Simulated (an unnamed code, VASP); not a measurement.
**Cross-check of CsBr between VASP and the unnamed code**

One calculation is typed for both programs; each brings its own data sets. How far apart do they land? The cell is taken from a series of runs on this material, whose earlier steps may have relaxed, scaled, displaced or heated it; both programs get it as it stands.

Main program and level: unnamed code; plane waves, with VASP 6.6.1 beside it; PBE.

## Step 1: The starting structure

It takes space group Pm-3m (No. 221, cubic). The conventional cell has a = 4.286 Å, b = 4.286 Å, c = 4.286 Å, α = 90.00°, β = 90.00°, γ = 90.00°. Nearest to Cs lie 8 Br at 3.71 Å. Nearest to Br lie 8 Cs at 3.71 Å. Farther neighbours and most contacts between anions are not listed.

Coordinates:

```cif
data_structure
_symmetry_space_group_name_H-M 'P 1'
_symmetry_Int_Tables_number 1
_cell_length_a 4.2860
_cell_length_b 4.2860
_cell_length_c 4.2860
_cell_angle_alpha 90.000
_cell_angle_beta 90.000
_cell_angle_gamma 90.000
_cell_volume 78.73
loop_
_atom_site_label
_atom_site_type_symbol
_atom_site_fract_x
_atom_site_fract_y
_atom_site_fract_z
_atom_site_occupancy
Cs1 Cs 0.00000 0.00000 0.00000 1
Br2 Br 0.50000 0.50000 0.50000 1
```

## Step 2: VASP: G0W0 gap, PBE

Quasiparticle shifts depend on high empty states and on the cores, so they are the hardest test of two PAW sets.

Lines of VASP's logs that name or quote its potential files are left out.

The run reads the wave functions of an earlier VASP run, which isn't shown here.

INCAR reads:

```
SYSTEM = CsBr
PREC = Accurate
ENCUT = 300
ISMEAR = 0
SIGMA = 0.01
LREAL = .FALSE.
GGA = PE
NBANDS = 60
ALGO = EVGW0
NELMGW = 1
ENCUTGW = 114.29
NOMEGA = 64
PRECFOCK = Fast
NBANDSGW = 16
LWAVE = .FALSE.
LCHARG = .FALSE.
```

POSCAR reads:

```
CsBr
1.0
    4.2860000000      0.0000000000      0.0000000000
    0.0000000000      4.2860000000      0.0000000000
    0.0000000000      0.0000000000      4.2860000000
Cs Br
1 1
Direct
    0.0000000000      0.0000000000      0.0000000000
    0.5000000000      0.5000000000      0.5000000000
```

KPOINTS reads:

```
Automatic mesh
0
Gamma
2 2 2
0 0 0
```

Potentials, in the order of the species: Cs_sv_GW and Br_GW (PBE family, release 64).

The run is started by

```console
$ export OMP_NUM_THREADS=4
$ mpirun -np 1 vasp_std
```

Numbers of over 12 decimals in the logs are rounded to 6 here.

Log:

```text
[banner, memory and clock lines left out]
running    1 mpi-ranks, on    1 nodes
 distrk:  each k-point on    1 cores,    1 groups
 distr:  one band on    1 cores,    1 groups
 Offloading initialized ...    1 GPUs detected
 POSCAR found type information on POSCAR CsBr
 POSCAR found :  2 types and       2 ions
|                                                                             |
|           W    W    AA    RRRRR   N    N  II  N    N   GGGG   !!!           |
|           W    W   A  A   R    R  NN   N  II  NN   N  G    G  !!!           |
|           W    W  A    A  R    R  N N  N  II  N N  N  G       !!!           |
|           W WW W  AAAAAA  RRRRR   N  N N  II  N  N N  G  GGG   !            |
|           WW  WW  A    A  R   R   N   NN  II  N   NN  G    G                |
|           W    W  A    A  R    R  N    N  II  N    N   GGGG   !!!           |
|                                                                             |
|     The default for ENCUTGWSOFT is different in this version of VASP.       |
|     please manually set ENCUTGWSOFT =114.29 in the INCAR file.              |
|                                                                             |

 LDA part: xc-table for (Slater+PW92), standard interpolation
 found WAVECAR, reading the header
 POSCAR, INCAR and KPOINTS ok, starting setup
 FFT: planning ... GRIDC
 FFT: planning ... GRID_SOFT
 FFT: planning ... GRID
 reading WAVECAR
 the WAVECAR file was read successfully
 initial charge from wavefunction

 The Fermi energy was updated, please check that it is located mid-gap
 values below the HOMO (VB) or above the LUMO (CB) will cause erroneous energies
 E-fermi :   2.8212

 calculate exact exchange contribution
 the WAVEDER file was read successfully
energies w=
    0.000    0.000    0.558    0.000    1.114    0.000    1.668    0.000
    2.218    0.000    2.763    0.000    3.303    0.000    3.837    0.000
    4.364    0.000    4.884    0.000    5.396    0.000    5.902    0.000
    6.401    0.000    6.892    0.000    7.378    0.000    7.858    0.000
    8.333    0.000    8.804    0.000    9.272    0.000    9.736    0.000
   10.199    0.000   10.661    0.000   11.124    0.000   11.588    0.000
   12.054    0.000   12.524    0.000   12.999    0.000   13.480    0.000
   13.970    0.000   14.468    0.000   14.978    0.000   15.501    0.000
   16.039    0.000   16.594    0.000   17.170    0.000   17.768    0.000
   18.393    0.000   19.047    0.000   19.735    0.000   20.461    0.000
   21.232    0.000   22.053    0.000   22.933    0.000   23.879    0.000
   24.904    0.000   26.019    0.000   27.240    0.000   28.586    0.000
   30.079    0.000   31.750    0.000   33.634    0.000   35.780    0.000
   38.247    0.000   41.118    0.000   44.503    0.000   48.556    0.000
   53.497    0.000   59.653    0.000   67.529    0.000   77.957    0.000
   92.396    0.000  113.674    0.000  148.085    0.000  213.038    0.000
 responsefunction array rank=     228
 LDA part: xc-table for (Slater+PW92), standard interpolation

 allocating  64 responsefunctions rank=   228
 shmem allocating  64 responsefunctions rank=   228
 response function shared by NCSHMEM nodes    1
 Doing            64  frequencies on each core in blocks of            64
NQ=   1    0.0000    0.0000    0.0000,
|.........|.........|.........|.........|.........|.........|.........|.........
 performed         14000 updates of chi_q(r,r)
 total number of BLAS operations          4.73 Gflops
NQ=   2    0.5000    0.0000    0.0000,
|.........|.........|.........|.........|.........|.........|.........|.........
 performed         36000 updates of chi_q(r,r)
 total number of BLAS operations         12.94 Gflops
NQ=   3    0.5000    0.5000    0.0000,
|.........|.........|.........|.........|.........|.........|.........|.........
 performed         58000 updates of chi_q(r,r)
 total number of BLAS operations         22.10 Gflops
NQ=   4    0.5000    0.5000    0.5000,
|.........|.........|.........|.........|.........|.........|.........|.........
 performed         72000 updates of chi_q(r,r)
 total number of BLAS operations         27.06 Gflops
 resolving degeneracies of screened two electron integrals

 calculate QP shifts <psi_nk| G(iteration)W_0 |psi_nk>: iteration 1
 entering main loop
```

From OUTCAR (step 2):

```text
ion  position               nearest neighbor table
   1  0.000  0.000  0.000-
   2  0.500  0.500  0.500-

  LATTYP: Found a simple cubic cell.
 ALAT       =     4.2860000000

 Subroutine GETGRP returns: Found 48 space group operations
 (whereof 48 operations were pure point group operations)

The static configuration has the point symmetry O_h .

 Found      4 irreducible k-points:

   k-points           NKPTS =      4   k-points in BZ     NKDIM =      8   number of bands    NBANDS=     60

   dimension x,y,z NGX =    24 NGY =   24 NGZ =   24
   dimension x,y,z NGXF=    48 NGYF=   48 NGZF=   48

   ENCUT  =  300.0 eV  22.05 Ry    4.70 a.u.   6.05  6.05  6.05*2*pi/ulx,y,z

   NELECT =      16.0000    total number of electrons

  energy-cutoff  :      300.00
  volume of cell :       78.73
      direct lattice vectors                 reciprocal lattice vectors
     4.286000000  0.000000000  0.000000000     0.233317779  0.000000000  0.000000000
     0.000000000  4.286000000  0.000000000     0.000000000  0.233317779  0.000000000
     0.000000000  0.000000000  4.286000000     0.000000000  0.000000000  0.233317779

 k-points in reciprocal lattice and weights: Automatic mesh
   0.00000000  0.00000000  0.00000000       0.125
   0.50000000  0.00000000  0.00000000       0.375
   0.50000000  0.50000000  0.00000000       0.375
   0.50000000  0.50000000  0.50000000       0.125

 E-fermi :   2.8212

 QP shifts <psi_nk| G(iteration)W_0 |psi_nk>: iteration 1
 for sc-GW calculations column KS-energies equals QP-energies in previous step
 and V_xc(KS)=  KS-energies - (<T + V_ion + V_H > + <T+V_H+V_ion>^1  + <V_x>^1)
 k-point   1 :       0.0000    0.0000    0.0000
  band No.  KS-energies  QP-energies   sigma(KS)   V_xc(KS)     V^pw_x(r,r')   Z            occupation Imag(sigma)
    ...
      5      -5.8704      -7.3342     -14.8311     -12.9731     -17.6292       0.7878       2.0000       0.0999
      6       0.5863      -0.5280     -14.0475     -12.6380     -16.6778       0.7906       2.0000       0.0828
      7       0.5863      -0.5280     -14.0475     -12.6380     -16.6778       0.7906       2.0000       0.0828
      8       0.5863      -0.5280     -14.0475     -12.6380     -16.6778       0.7906       2.0000       0.0828
      9       5.0560       5.8154      -6.4439      -7.3769      -3.1822       0.8139       0.0000      -0.0578
     10       5.4404       6.2405      -6.2572      -7.2397      -3.1397       0.8144       0.0000      -0.0611
     11       5.4404       6.2405      -6.2572      -7.2397      -3.1397       0.8144       0.0000      -0.0611
     12       9.6369      11.1923      -7.5421      -9.4540      -4.2611       0.8136       0.0000      -0.0678
    ...

 k-point   2 :       0.5000    0.0000    0.0000
  band No.  KS-energies  QP-energies   sigma(KS)   V_xc(KS)     V^pw_x(r,r')   Z            occupation Imag(sigma)
    ...
      5      -5.7648      -7.2066     -14.9283     -13.1046     -17.6892       0.7906       2.0000       0.1008
      6      -0.7474      -2.0207     -12.7046     -11.0362     -15.2005       0.7632       2.0000       0.0831
      7       0.3770      -0.7783     -13.7706     -12.2997     -16.4012       0.7854       2.0000       0.0923
      8       0.3770      -0.7783     -13.7706     -12.2997     -16.4012       0.7854       2.0000       0.0923
      9       6.4376       7.3841      -6.4337      -7.5885      -3.1174       0.8197       0.0000      -0.0697
     10       7.8496       8.9788      -7.7587      -9.1597      -4.5496       0.8060       0.0000      -0.0735
     11       8.3027       9.2075      -6.8821      -7.9976      -3.5435       0.8111       0.0000      -0.0672
     12       8.6957       9.5044      -5.9742      -6.9654      -2.6232       0.8158       0.0000      -0.0646
    ...

 k-point   3 :       0.5000    0.5000    0.0000
  band No.  KS-energies  QP-energies   sigma(KS)   V_xc(KS)     V^pw_x(r,r')   Z            occupation Imag(sigma)
    ...
      5      -5.6993      -7.1387     -15.0021     -13.1838     -17.7508       0.7916       2.0000       0.0993
      6       0.0059      -1.1745     -13.6754     -12.1657     -16.2265       0.7819       2.0000       0.0918
      7       0.0059      -1.1745     -13.6754     -12.1657     -16.2265       0.7819       2.0000       0.0918
      8       0.5848      -0.5494     -14.0318     -12.5929     -16.6872       0.7883       2.0000       0.0898
      9       5.7892       6.6052      -6.3255      -7.3222      -3.1457       0.8188       0.0000      -0.0624
     10       6.0338       6.9603      -6.6505      -7.7835      -3.5313       0.8177       0.0000      -0.0566
     11       7.7482       8.9101      -6.9986      -8.4370      -3.8468       0.8078       0.0000      -0.0584
     12       7.7482       8.9101      -6.9986      -8.4370      -3.8468       0.8078       0.0000      -0.0584
    ...

 k-point   4 :       0.5000    0.5000    0.5000
  band No.  KS-energies  QP-energies   sigma(KS)   V_xc(KS)     V^pw_x(r,r')   Z            occupation Imag(sigma)
    ...
      5      -6.2749      -7.7790     -14.4838     -12.5654     -17.2484       0.7841       2.0000       0.1200
      6      -0.5983      -1.8810     -12.8793     -11.2211     -15.4284       0.7735       2.0000       0.0899
      7      -0.5983      -1.8810     -12.8793     -11.2211     -15.4284       0.7735       2.0000       0.0899
      8      -0.5983      -1.8810     -12.8793     -11.2211     -15.4284       0.7735       2.0000       0.0899
      9       8.8683      10.2424      -8.2902     -10.0470      -5.1039       0.7822       0.0000      -0.0748
     10       8.8683      10.2424      -8.2902     -10.0470      -5.1039       0.7822       0.0000      -0.0748
     11       8.8683      10.2424      -8.2902     -10.0470      -5.1039       0.7822       0.0000      -0.0748
     12       9.6690      10.6081      -6.8781      -8.0338      -3.4983       0.8126       0.0000      -0.0703
    ...
```

## Step 3: unnamed code: G0W0 gap, PBE

The unnamed code runs on its default PAW (the set named soft_2) files.

The same cell, functional and mesh now go to the unnamed code, which takes its cutoff from its data sets.

input.yaml reads:

```yaml
crystal:
  lattice:
    - [4.286, 0.0, 0.0]
    - [0.0, 4.286, 0.0]
    - [0.0, 0.0, 4.286]
  atoms:
    - { symbol: Cs, position: [0.0, 0.0, 0.0] }
    - { symbol: Br, position: [0.5, 0.5, 0.5] }
kpoints:
  mp_grid: { grid: [2, 2, 2] }
hamiltonian:
  xc: pbe
scf:
  occupations: { method: fixed }
gw:
  n_empty_bands: 52
  ecut_chi: 114.29
  qp_bands: [v2, c2]
  qp_kpoints: [[0.0, 0.0, 0.0]]
  screening: { model: contour_deformation }
```

The run is started by

```console
$ dft run input.yaml --threads 1 --pin off --max-ram 1382MiB --backend cpu --events-out ev --progress --plain --runs-dir out
```

Log:

```text
Engine: dft, aarch64-unknown-linux-gnu
Pseudopotentials: kind: paw
Pseudopotential: Cs, paw, valence charge 9, recommended cutoff 420 eV (normal), Cs.paw
Pseudopotential: Br, paw, valence charge 7, recommended cutoff 420 eV (normal), Br.paw
Functional definition: PBE
  parameter kappa = 0.804
  parameter beta = 0.066725
  exchange = pbe_x(kappa = kappa, mu = beta*pi^2/3)
  correlation = pbe_c(beta = beta)
Crystal: 2 atoms, lattice volume = 78.733 Å³
Basis set: ecut = 420 eV, 1551 PW (Γ)
Bands: 12, of which v1, the nominal top of the filled ones, is band 8 counted from 1 (7 counted from 0)
Symmetry: 48 space group operations
Space group: Pm-3m (ITA 221), of the structure as read, at distance tolerance 4.3e-5 Å
k-points: 4 of 8
Non-local potential: Cs, projectors of the file, l = 0: 3, l = 1: 2, l = 2: 2, l = 3: 2
Non-local potential: Br, projectors of the file, l = 0: 2, l = 1: 2, l = 2: 2
PAW form: soft (Blöchl's): semilocal exchange-correlation on the pseudo side does not see the compensation charge
PAW one-centre angular grid: Cs, 194 points (default); XC on 64 Gauss nodes
PAW one-centre angular grid: Br, 110 points (default); XC on 64 Gauss nodes
Initial density: superposition of atomic densities (neutral atoms: chi_scale 0, normalization atom), corrected by the library's trained network
Initial wavefunctions: pseudopotential atomic-orbital guess
Functional: x = pbe(κ = 0.804, μ = 0.219515), c = pbe(β = 0.066725)
SCF iter   1: F=—  HF=-8457.306693 eV  |F-HF|=—  |Δ(HF+E_count)|=         —  Δρ=1.92e-3  dr2=6.46e-3  ethr=1.77e-3  ⟨swp⟩=5.2  Hψ=263  notcnv=0  defer=6
preconditioner: auto → Resta (q_TF=auto, 2.092 Å⁻¹)  ε∞=2.8  [insulator: Δε(μ)=4.534 eV  Ē_g=11.695 eV  n_scr=18 (ndim 8)  ℏωp=15.7 eV  f_vac=0.000  ε∞_Penn≈2.8]
SCF iter   2: F=—  HF=-8457.305452 eV  |F-HF|=—  |Δ(HF+E_count)|=   1.24e-3  Δρ=5.36e-4  dr2=4.77e-4  ethr=4.04e-5  ⟨swp⟩=2.5  Hψ=110  notcnv=0  defer=6
SCF iter   3: F=—  HF=-8457.305444 eV  |F-HF|=—  |Δ(HF+E_count)|=   7.32e-6  Δρ=2.42e-4  dr2=6.62e-5  ethr=2.98e-6  ⟨swp⟩=2.0  Hψ=77  notcnv=0  defer=6
SCF iter   4: F=—  HF=-8457.305477 eV  |F-HF|=—  |Δ(HF+E_count)|=   3.23e-5  Δρ=5.13e-5  dr2=3.05e-6  ethr=4.14e-7  ⟨swp⟩=2.2  Hψ=77  notcnv=0  defer=6
iter 5 did not close the SCF: its close was put off for the readings that it lacked (scf_convergence_deferred on its scf_iter line)
SCF iter   5: F=-8457.305477 eV  HF=-8457.305477 eV  |F-HF|=4.35e-8  |Δ(HF+E_count)|=   1.70e-7  Δρ=5.88e-6  dr2=3.13e-8  ethr=1.90e-8  ⟨swp⟩=2.0  Hψ=76  notcnv=0  defer=6
SCF iter   6: F=-8457.305477 eV  HF=-8457.305477 eV  |F-HF|=5.82e-11  |Δ(HF+E_count)|=   5.63e-8  Δρ=1.11e-6  dr2=1.51e-9  ethr=1.95e-10  ⟨swp⟩=4.2  Hψ=250  notcnv=0
SCF 1 converged in 6 iterations: F = -8457.305477 eV  dr2 = 1.51e-9
  greatest PAW one-centre occupation: 0.925 electrons in one spin orbital (limit 2), on the Cs atom at site 0 (counted from 0), in its partial waves of l = 0
NSCF: frozen V_eff on 4 k-points
G₀W₀ screening: q 1/4
[... further progress lines ...]
SCF converged after 6 iterations
Free energy (F): -8457.305477 eV
Harris-Foulkes:  -8457.305477 eV  (|F-HF|=5.82e-11)
Internal energy: -8457.305477 eV  (E = F + TS)
E sigma→0 (E₀):  -8457.305477 eV
Fermi energy:    3.187403 eV
--- Per-component energies (eV) ---
  E_band       = -56.142072
  E_kinetic    = 277.914095
  E_local      = -415.018156  (includes V_loc(G=0)·N_el)
  E_nonlocal   = 100.387207
  E_hartree    = 122.456698
  E_xc         = -440.449877
  E_vxc        = -232.119461  (∫ρ·V_xc dr)
  E_paw        = -7313.247924  (= ΣΔE_a)
  E_vpaw       = -32.218758  (= ΣTr[D̂ρ^β])
  E_aug_tail   = -0.000001  (compensation charges beyond the density's cutoff)
  E_ewald      = -789.347517
  E_smearing   = -0.000000  (= −TS)
  E_closure    = 0.000000  (closes the sum)
  Σ components = -8457.305477   (vs F -8457.305477, Δ=0.00e0)
--- Band table (eV) ---
  k-point 0: bands = [... 4 lower, -3.2700, 3.1874, 3.1874, 3.1874, 7.6646, 8.0399, 8.0399, 12.2364]
  k-point 1: bands = [... 4 lower, -3.1643, 1.8531, 2.9777, 2.9777, 9.0366, 10.4506, 10.9264, 11.2965]
  k-point 2: bands = [... 4 lower, -3.0988, 2.6075, 2.6075, 3.1853, 8.3887, 8.6390, 10.3475, 10.3475]
  k-point 3: bands = [... 4 lower, -3.6745, 2.0022, 2.0022, 2.0022, 11.4689, 11.4689, 11.4689, 12.2884]
--- G₀W₀: contour deformation, 5 samples at zero and on the imaginary axis and 0 off it, 8 q-points, 52 empty bands' worth ---
  eigenvalues of the whole cell's RPA ε∞ on this k-mesh (on a slab, of 1 + 4πα/V) = 3.4247, 3.4247, 3.4247; static W/v taken at q = 0 is 0.291996
  bands read: the sum over 60 bands ends inside a degenerate multiplet in 1 slot, whose members it reads at an even weight; the widest, k=0: bands 59 to 61 (counted from 1) at 2/3 each
    ik  band        ε_KS         Σx   Σc(E_QP)       V_xc       Z   E_QP_lin       E_QP  E_QP is
     0     7      3.1874   -19.6955     2.9613   -15.6512  0.7874     2.0866     2.1045  root
     0     8      3.1874   -19.6955     2.9613   -15.6512  0.7874     2.0866     2.1045  root
     0     9      7.6646    -4.9563    -3.4347    -9.1353  0.8319     8.4156     8.4089  root
     0    10      8.0399    -3.9569    -3.3151    -8.0576  0.8296     8.8334     8.8255  root
```

It took 3.5 s on 1 thread of Arm Neoverse N1, shared host; peak memory 0.28 GiB.

In the SCF lines HF is the Harris–Foulkes energy and dr2 the Hartree energy of the density residual, in eV; the loop may stop once dr2 is under the threshold and the program's other checks hold. Hψ counts applications of the Hamiltonian.

## Step 4: Side by side

Known differences besides the potentials themselves: fixed occupations in the unnamed code, narrow Gaussian smearing in VASP; the cutoff is 420 eV in the unnamed code and 300 eV in VASP; VASP leaves aspherical gradient terms in its spheres out (LASPH is not set), the unnamed code keeps them; the unnamed code integrates over frequency by contour deformation, VASP on a grid of NOMEGA points; the unnamed code's G0W0 levels solve the quasiparticle equation, VASP's are linearised. Total energies have different zeros and are not compared.

Compared:

```
                   quantity  unnamed  VASP  difference
  G0W0 gap on the mesh (eV)    6.30  6.34       -0.04
Kohn-Sham gap under it (eV)    4.48  4.47       +0.01
```

## Step 5: Outcome

* difference in G0W0 gap on the mesh (G0W0 gap, PBE): -0.039 eV

In words: The difference in G0W0 gap on the mesh is -0.039 eV (G0W0 gap, PBE). How closely two codes agree says nothing of how well the functional describes the real material.

[Lines on the potential files, build, host, timing and source positions are cut from VASP's logs without a mark.]

[Logs are printed without paths, hosts, clocks, repeated set-up lines and the standing remarks that a program may print on its own settings, such as how far it seeks lower states.]

[Hosts, paths, dates, database ids (printed as entryN), source tags and the programs' standing remarks are cut or masked in the printed files.]

[VASP runs that did not converge can be left out without a line of their own.]
